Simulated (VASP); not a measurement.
NdBRh3:

```
Nd Rh B
1.0
     4.21000    0.00000    0.00000
     0.00000    4.21000    0.00000
     0.00000    0.00000    4.21000
Nd Rh B
1 3 1
Direct
  0.00000 0.00000 0.00000
  0.50000 0.50000 0.00000
  0.50000 0.00000 0.50000
  0.00000 0.50000 0.50000
  0.50000 0.50000 0.50000
```

Base run:

| Property | Result |
| --- | --- |
| Program | VASP 6.6.1 |
| Functional | PBE |
| Potentials or basis | VASP PAW PBE potentials, release 64 (Nd, Rh_pv, B) |
| Cutoff | 520 eV |
| k mesh | 6 × 6 × 6 |
| Occupations | fermi-dirac, width 0.05 eV |
| Spin | collinear spin, ferromagnetic start |
| Starting moments | [3.0, 0.6, 0.6, 0.6, 0.0] μB |

Its results: pressure 1.4 GPa; net moment 0.02 μB per cell.

**Question.** The run is repeated on the same cell with these changes: functional from PBE to LAK. What comes out?

**Answer.** Pressure 11.7 GPa; net moment -2.31 μB per cell; site moments Nd -2.98; Rh +0.41; B -0.03 μB.

Caveats: the magnetic or orbital state may not be the lowest; the PAW data sets were made with another functional, which shifts forces and pressure a little (some runs).

Wall times with 5 atoms in the input: PBE single point, 11 min on one MPI rank of Intel Xeon Platinum 8259CL (Skylake/Cascade Lake); LAK band structure, 14 min on one MPI rank of Intel Xeon 6975P-C (Granite Rapids). Launch command: `mpirun -np 1 vasp_std > vasp.out`. This isn't a like-for-like benchmark. The hosts were shared with other jobs, which can slow a run.
